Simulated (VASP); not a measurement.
**Ba3Cr2O8 with PBEsol + U: from relaxation to properties**

Aim: relax Ba3Cr2O8 with PBEsol + U, compute its properties on that cell and hold them against experiment. The steps: full relaxation (PBEsol + U), density, ELF and potential (PBEsol + U), bands along the symmetry lines (PBEsol + U), total and projected DOS (PBEsol + U), independent-particle dielectric function (PBEsol + U) and electric field gradients (PBEsol + U). The start is a cell from a database of measured crystal structures.

Method: PBEsol, DFT+U (Cr d 4 eV), spin-polarised from a ferromagnetic start; plane waves and PAW (Ba_sv, Cr_pv, O), in VASP 6.6.1.

The experiments to compare with:

“Weakly coupled s = 1/2 quantum spin singlets in Ba3Cr2O8” (2008, arxiv:0809.5069) reports for Ba3Cr2O8, rhombohedral R-3m, hexagonal axes, by powder neutron diffraction, Rietveld (15 g powder, 4 K): lattice constant a (a, hexagonal setting) 5.72077 ± 8e-05 Å [refined in average R-3m cell at low temperature despite local Jahn-Teller distortion …]; lattice constant c (c, hexagonal setting) 21.3586 ± 0.00037 Å [refined in average R-3m cell at low temperature despite local Jahn-Teller distortion …].

Most raw output is cut from this account.

### Step 1. The structure

Before any relaxation, the start is as follows. The structure is trigonal, space group R-3m (No. 166). Conventional cell: a = 5.745 Å, b = 5.745 Å, c = 21.388 Å, α = 90.00°, β = 90.00°, γ = 120.00°. Ba has 12 O at 2.76 to 3.32 Å nearest. Nearest to Ba lie 10 O at 2.63 to 2.93 Å. Nearest to Cr lie 4 O at 1.68 to 1.71 Å. Nearest to O lie 1 Cr at 1.71 Å and 4 Ba at 2.76 to 2.93 Å. O has 1 Cr at 1.68 Å and 4 Ba at 2.63 to 3.32 Å nearest. Farther neighbours and most contacts between anions are not listed.

### Step 2. Full relaxation (PBEsol + U)

The start need not lie at this functional's minimum. ISIF = 3 frees volume, shape and positions, and EDIFFG sets the threshold on forces and stress at which the search stops. PBEsol restores the gradient expansion of exchange and is tuned for the cells of solids. A Hubbard U penalises fractional filling of the localised shell, which semilocal functionals favour.

INCAR reads:

```
SYSTEM = Ba3Cr2O8
PREC = Accurate
ENCUT = 520
EDIFF = 1E-06
NELM = 100
ISMEAR = 0
SIGMA = 0.05
LREAL = .FALSE.
ALGO = Normal
GGA = PS
NBANDS = 74
ISPIN = 2
MAGMOM = 0 0 0 3 3 0 0 0 0 0 0 0 0
LDAU = .TRUE.
LDAUTYPE = 2
LDAUL = -1 2 -1
LDAUU = 0 4 0
LDAUJ = 0 0 0
LDAUPRINT = 1
LASPH = .TRUE.
LMAXMIX = 4
LORBIT = 11
LWAVE = .FALSE.
LCHARG = .FALSE.
KPAR = 8
IBRION = 2
NSW = 60
ISIF = 3
EDIFFG = -0.01
```

POSCAR reads:

```
Ba3Cr2O8
1.0
   -2.8725000000      4.9753159447      0.0000000000
    2.8725000000      4.9753159447      0.0000000000
   -2.8725000000     -1.6584386482     -7.1294333333
Ba Cr O
3 2 8
Direct
    0.0000000000      0.0000000000      0.0000000000
    0.2059240000      0.5881520000      0.3822280000
    0.7940760000      0.4118480000      0.6177720000
    0.4070420000      0.1859160000      0.7788740000
    0.5929580000      0.8140840000      0.2211260000
    0.2420700000      0.0309000000      0.3038700000
    0.7270300000      0.0309000000      0.3038700000
    0.7270300000      0.5459400000      0.3038700000
    0.7579300000      0.9691000000      0.6961300000
    0.2729700000      0.4540600000      0.6961300000
    0.2729700000      0.9691000000      0.6961300000
    0.3287200000      0.3425600000      0.0138400000
    0.6712800000      0.6574400000      0.9861600000
```

KPOINTS reads:

```
Automatic mesh
0
Gamma
6 6 6
0 0 0
```

The projector-augmented-wave data sets are Ba_sv, Cr_pv and O (PBE family, release 64).

The run is started by

```console
mpirun -np 8 vasp_std
```

It took 18 min on 8 MPI ranks of AMD EPYC 9R45, shared host; peak memory 7.4 GiB; 2.2 h of CPU time.

The magnetic state follows from one typed start and may not be the lowest. Harder data sets than Ba_sv exist (the GW ones), and pressures, volumes and forces can shift noticeably with them. The PAW data sets were made with PBE, which is usual practice but a small mismatch for other functionals. The run keeps the 12 symmetry operations of its start, so it cannot find a distortion of lower symmetry.

The steps of the relaxation:

| step | energy less that of the first step (eV) | largest force (eV/Å) | pressure (GPa) | volume (Å³) |
| --- | --- | --- | --- | --- |
| 1 | 0.0000 | 0.6868 | 0.30 | 203.78 |
| 2 | 0.0382 | 1.2262 | -1.81 | 204.65 |
| 3 | -0.0143 | 0.1637 | -0.46 | 204.07 |
| 4 | -0.0193 | 0.0882 | -0.43 | 203.03 |
| 5 | -0.0193 | 0.0705 | -0.44 | 203.10 |
| 6 | -0.0204 | 0.0543 | 0.34 | 201.57 |
| 7 | -0.0209 | 0.0236 | 0.03 | 202.13 |
| 8 | -0.0209 | 0.0240 | 0.05 | 202.11 |
| 9 | -0.0211 | 0.0147 | 0.03 | 202.08 |
| 10 | -0.0212 | 0.0279 | 0.01 | 202.04 |
| 11 | -0.0212 | 0.0350 | 0.03 | 202.07 |
| 12 | -0.0212 | 0.0260 | 0.04 | 202.06 |
| 13 | -0.0212 | 0.0088 | -0.01 | 202.13 |

| conventional cell, symmetrised | before | after | change |
| --- | --- | --- | --- |
| a (Å) | 5.745 | 5.723 | -0.4 % |
| b (Å) | 5.745 | 5.723 | -0.4 % |
| c (Å) | 21.388 | 21.375 | -0.1 % |
| volume (Å³/atom) | 15.68 | 15.55 | -0.8 % |

The atoms that moved most (Å, as changes of fractional coordinates times the final cell):

| atom | dx | dy | dz | length |
| --- | --- | --- | --- | --- |
| O12 | 0.000 | 0.000 | -0.017 | 0.017 |
| O13 | 0.000 | 0.000 | 0.017 | 0.017 |
| O11 | 0.000 | -0.007 | 0.010 | 0.012 |
| O7 | 0.000 | 0.007 | -0.010 | 0.012 |
| O8 | -0.006 | -0.004 | -0.010 | 0.012 |
| O9 | -0.006 | 0.004 | 0.010 | 0.012 |
| O6 | 0.006 | -0.004 | -0.010 | 0.012 |
| O10 | 0.006 | 0.004 | 0.010 | 0.012 |

Final coordinates:

```cif
data_structure
_symmetry_space_group_name_H-M 'P 1'
_symmetry_Int_Tables_number 1
_cell_length_a 5.7234
_cell_length_b 5.7234
_cell_length_c 7.8541
_cell_angle_alpha 111.368
_cell_angle_beta 90.000
_cell_angle_gamma 60.000
_cell_volume 202.13
loop_
_atom_site_label
_atom_site_type_symbol
_atom_site_fract_x
_atom_site_fract_y
_atom_site_fract_z
_atom_site_occupancy
Ba1 Ba 0.00000 0.00000 0.00000 1
Ba2 Ba 0.20587 0.58827 0.38240 1
Ba3 Ba 0.79413 0.41173 0.61760 1
Cr4 Cr 0.40727 0.18546 0.77819 1
Cr5 Cr 0.59273 0.81454 0.22181 1
O6 O 0.24013 0.03255 0.30522 1
O7 O 0.72733 0.03255 0.30522 1
O8 O 0.72733 0.54535 0.30522 1
O9 O 0.75987 0.96745 0.69478 1
O10 O 0.27267 0.45465 0.69478 1
O11 O 0.27267 0.96745 0.69478 1
O12 O 0.32790 0.34419 0.01629 1
O13 O 0.67210 0.65581 0.98371 1
```

This step gave:

- electrons: 102
- bands: 74
- irreducible k-points: 32
- symmetry operations: 12
- free energy (TOTEN): -92.3116 eV
- energy at zero smearing: -92.3030 eV
- Fermi energy: 3.328 eV
- pressure: -0.01023 GPa
- moment of the cell, from the last line of the log: 2 μB
- metallic: yes
- SCF cycles over all ionic steps: 100

Spin moment in the PAW sphere by atom:

| atom | spin moment in the PAW sphere (μB) |
| --- | --- |
| Ba1 | 0.00 |
| Ba2 | 0.01 |
| Ba3 | 0.01 |
| Cr4 | 1.23 |
| Cr5 | 1.23 |
| O6 | -0.06 |
| O7 | -0.06 |
| O8 | -0.06 |
| O9 | -0.06 |
| O10 | -0.06 |
| O11 | -0.06 |
| O12 | -0.06 |
| O13 | -0.06 |

It ends with a largest force of 0.009 eV/Å and a pressure of -0.01 GPa. The volume lies -0.8 % from that of the database's start, which holds the thermal and zero-point expansion of its experiment.

### Step 3. Density, ELF and potential (PBEsol + U)

A single point on the relaxed cell gives a clean self-consistent state, with density, ELF and potential written out.

INCAR, as its differences from that of step 2:

```diff
@@ -23,7 +23,5 @@
 LWAVE = .FALSE.
-LCHARG = .FALSE.
-KPAR = 8
-IBRION = 2
-NSW = 60
-ISIF = 3
-EDIFFG = -0.01
+LCHARG = .TRUE.
+ISIF = 2
+LELF = .TRUE.
+LVHAR = .TRUE.
```

POSCAR reads:

```
Ba3Cr2O8
1.0
   -2.8617159447      4.9566374130      0.0000000000
    2.8617159447      4.9566374130      0.0000000000
   -2.8617159447     -1.6522124710     -7.1251247722
Ba Cr O
3 2 8
Direct
    0.0000000000      0.0000000000      0.0000000000
    0.2058664148      0.5882671705      0.3824007557
    0.7941335852      0.4117328295      0.6175992443
    0.4072698425      0.1854603149      0.7781904724
    0.5927301575      0.8145396851      0.2218095276
    0.2401279940      0.0325468385      0.3052216709
    0.7273251675      0.0325468385      0.3052216709
    0.7273251675      0.5453496649      0.3052216709
    0.7598720060      0.9674531615      0.6947783291
    0.2726748325      0.4546503351      0.6947783291
    0.2726748325      0.9674531615      0.6947783291
    0.3279049874      0.3441900252      0.0162850378
    0.6720950126      0.6558099748      0.9837149622
```

KPOINTS is that of step 2.

The run is started by

```console
mpirun -np 8 vasp_std
```

Elapsed: 3 min, on 8 MPI ranks; peak memory 2.2 GiB.

With spin, VASP writes an ELF for each channel.

This step gave:

* SCF cycles: 18
* bands: 80
* free energy (TOTEN): -92.3101 eV
* energy at zero smearing: -92.3015 eV
* pressure: -0.008007 GPa
* moment of the cell, from the last line of the log: 2.000 μB

Valence electrons inside each PAW sphere by angular momentum. Sphere charges, by row:

| atom | s (e) | p (e) | d (e) | tot (e) |
| --- | --- | --- | --- | --- |
| Ba1 | 1.992 | 5.616 | 0.249 | 7.857 |
| Ba2 | 1.997 | 5.618 | 0.281 | 7.895 |
| Ba3 | 1.997 | 5.618 | 0.281 | 7.895 |
| Cr4 | 0.493 | 6.607 | 4.403 | 11.5 |
| Cr5 | 0.493 | 6.607 | 4.403 | 11.5 |
| O6 | 1.573 | 3.404 | 0 | 4.978 |
| O7 | 1.573 | 3.404 | 0 | 4.978 |
| O8 | 1.573 | 3.404 | 0 | 4.978 |
| O9 | 1.573 | 3.404 | 0 | 4.978 |
| O10 | 1.573 | 3.404 | 0 | 4.978 |
| O11 | 1.573 | 3.404 | 0 | 4.978 |
| O12 | 1.576 | 3.388 | 0 | 4.964 |
| O13 | 1.576 | 3.388 | 0 | 4.964 |

Spin density in the ac plane of the conventional cell at fractional y = 0.000, with atoms of Ba and Cr and O within 0.2 Å of it.

Ten even steps from '_' (-0.1 e/Å³) to '@' (1.1 e/Å³), each cell a mean:
```
________________________________
________________________________
________________________________
________________________________
________________________________
________________________________
________________________________
________________________________
________________________________
@@++..______________________--%%
::::..______________________..::
________________________________
________________________________
==--..______________________::==
%%==..______________________::**
________________________________
________________________________
________________________________
________________________________
________________________________
________________________________
________________________________
________________________________
________________________________
```
Columns run along a (5.7 Å), rows up along c (21.4 Å), edges of the conventional cell, whose origin can differ from the input's. Atoms in or near the plane, at fractional coordinates: Ba at (0.00, 0.00), Ba at (0.00, 0.21), Ba at (0.00, 0.79), Cr at (0.00, 0.41), Cr at (0.00, 0.59), O at (0.50, 0.23), O at (0.50, 0.77), O at (0.00, 0.33), O at (0.00, 0.67).

Electrostatic potential energy in the ac plane of the conventional cell at fractional y = 0.000, with atoms of Ba and Cr and O within 0.2 Å of it. With pseudopotentials it is smooth inside the atoms' cores, unlike the true potential.

Ten even steps from '0' (-48 eV) to '9' (4 eV), each cell a mean:
```
4578999999998765
8899999999999998
9999999999999999
7889999999999988
3568999889998754
5678997003998765
8899999889999998
1499999999999972
3699999999999974
0058999999999720
3579999999999864
9999999999999999
9999999999999999
2378999999999852
0168999999999730
2599999999999973
3599999999999983
8899999768999988
4568997104998764
4568999999998765
8899999999999988
9999999999999999
8889999999999988
4568999999998764
```
Columns run along a (5.7 Å; values clipped at the 3rd and 97th percentile), rows up along c (21.4 Å), edges of the conventional cell, whose origin can differ from the input's. Atoms in or near the plane, at fractional coordinates: Ba at (0.00, 0.00), Ba at (0.00, 0.21), Ba at (0.00, 0.79), Cr at (0.00, 0.41), Cr at (0.00, 0.59), O at (0.50, 0.23), O at (0.50, 0.77), O at (0.00, 0.33), O at (0.00, 0.67).

Valence density in the ac plane of the conventional cell at fractional y = 0.000, with atoms of Ba and Cr and O within 0.2 Å of it. It is the smooth field of the valence electrons, not physical close to the nuclei.

Values in units of 1e0 e/Å³, 24 rows by 16 columns, each cell a mean:
```
1.0 1.1 0.8 0.3 0.1 0.0 0.0 0.0 0.0 0.0 0.0 0.1 0.2 0.5 1.0 1.1
0.2 0.2 0.2 0.2 0.2 0.2 0.1 0.1 0.1 0.1 0.1 0.2 0.2 0.2 0.2 0.2
0.1 0.1 0.2 0.4 0.5 0.3 0.2 0.1 0.1 0.1 0.2 0.4 0.4 0.3 0.1 0.1
0.5 0.4 0.2 0.1 0.1 0.1 0.1 0.1 0.1 0.1 0.1 0.1 0.1 0.2 0.3 0.4
0.9 1.2 1.0 0.4 0.1 0.1 0.3 0.8 1.0 0.5 0.2 0.1 0.2 0.7 1.2 1.1
1.1 1.1 0.7 0.3 0.1 0.3 1.5 4.8 6.0 2.8 0.7 0.2 0.2 0.5 1.0 1.1
0.5 0.3 0.1 0.1 0.1 0.1 0.3 0.7 0.8 0.4 0.2 0.1 0.1 0.1 0.2 0.4
5.3 2.5 0.6 0.1 0.0 0.0 0.0 0.1 0.1 0.1 0.0 0.0 0.1 0.3 1.3 4.2
2.8 1.4 0.4 0.1 0.1 0.0 0.0 0.0 0.1 0.0 0.0 0.0 0.1 0.2 0.8 2.3
9.0 4.8 0.9 0.3 0.3 0.2 0.1 0.0 0.0 0.1 0.1 0.2 0.3 0.5 2.5 7.5
2.8 1.4 0.6 0.6 0.6 0.3 0.2 0.1 0.1 0.1 0.2 0.5 0.6 0.5 0.8 2.2
0.1 0.1 0.1 0.1 0.1 0.1 0.1 0.1 0.1 0.1 0.1 0.1 0.1 0.1 0.1 0.1
0.1 0.1 0.1 0.2 0.2 0.1 0.1 0.1 0.1 0.1 0.1 0.2 0.2 0.1 0.1 0.1
4.7 2.4 0.7 0.6 0.6 0.3 0.2 0.1 0.1 0.1 0.2 0.5 0.6 0.6 1.3 3.8
7.5 4.0 0.8 0.3 0.2 0.1 0.1 0.0 0.0 0.0 0.1 0.1 0.2 0.4 2.0 6.2
3.8 1.9 0.5 0.1 0.1 0.0 0.0 0.1 0.1 0.0 0.0 0.0 0.1 0.3 1.0 3.0
4.1 2.0 0.5 0.1 0.0 0.0 0.1 0.1 0.1 0.1 0.0 0.0 0.1 0.2 1.0 3.2
0.5 0.3 0.2 0.1 0.1 0.1 0.5 1.2 1.6 0.8 0.3 0.1 0.1 0.1 0.3 0.4
1.0 1.2 0.9 0.3 0.1 0.3 1.4 4.6 5.7 2.7 0.6 0.2 0.2 0.6 1.1 1.1
1.0 1.2 0.8 0.3 0.1 0.1 0.2 0.4 0.5 0.3 0.1 0.1 0.2 0.6 1.1 1.1
0.3 0.2 0.2 0.2 0.2 0.1 0.1 0.1 0.1 0.1 0.1 0.2 0.2 0.2 0.2 0.3
0.1 0.1 0.2 0.4 0.5 0.3 0.2 0.1 0.1 0.1 0.3 0.4 0.4 0.3 0.1 0.1
0.4 0.3 0.2 0.2 0.1 0.1 0.1 0.1 0.0 0.1 0.1 0.1 0.2 0.2 0.3 0.4
0.9 1.2 0.9 0.3 0.1 0.0 0.0 0.0 0.0 0.0 0.0 0.1 0.2 0.6 1.2 1.1
```
Columns run along a (5.7 Å), rows up along c (21.4 Å), edges of the conventional cell, whose origin can differ from the input's. Atoms in or near the plane, at fractional coordinates: Ba at (0.00, 0.00), Ba at (0.00, 0.21), Ba at (0.00, 0.79), Cr at (0.00, 0.41), Cr at (0.00, 0.59), O at (0.50, 0.23), O at (0.50, 0.77), O at (0.00, 0.33), O at (0.00, 0.67).

In this run the pressure is -0.01 GPa, small enough to go on.

(Continued in part 2 of 2.)

[Lines on the potential files, build, host, timing and source positions are cut from VASP's logs without a mark.]

[Logs are printed without paths, hosts, clocks, repeated set-up lines and the standing remarks that a program may print on its own settings, such as how far it seeks lower states.]

[Hosts, paths, dates, database ids (printed as entryN), source tags and the programs' standing remarks are cut or masked in the printed files.]

[A measured line is paired with the nearest computed mode of its activity, which favours agreement.]

[In band tables of VASP the shares of atoms and orbitals are scaled to a sum of 1 inside the atoms' spheres.]
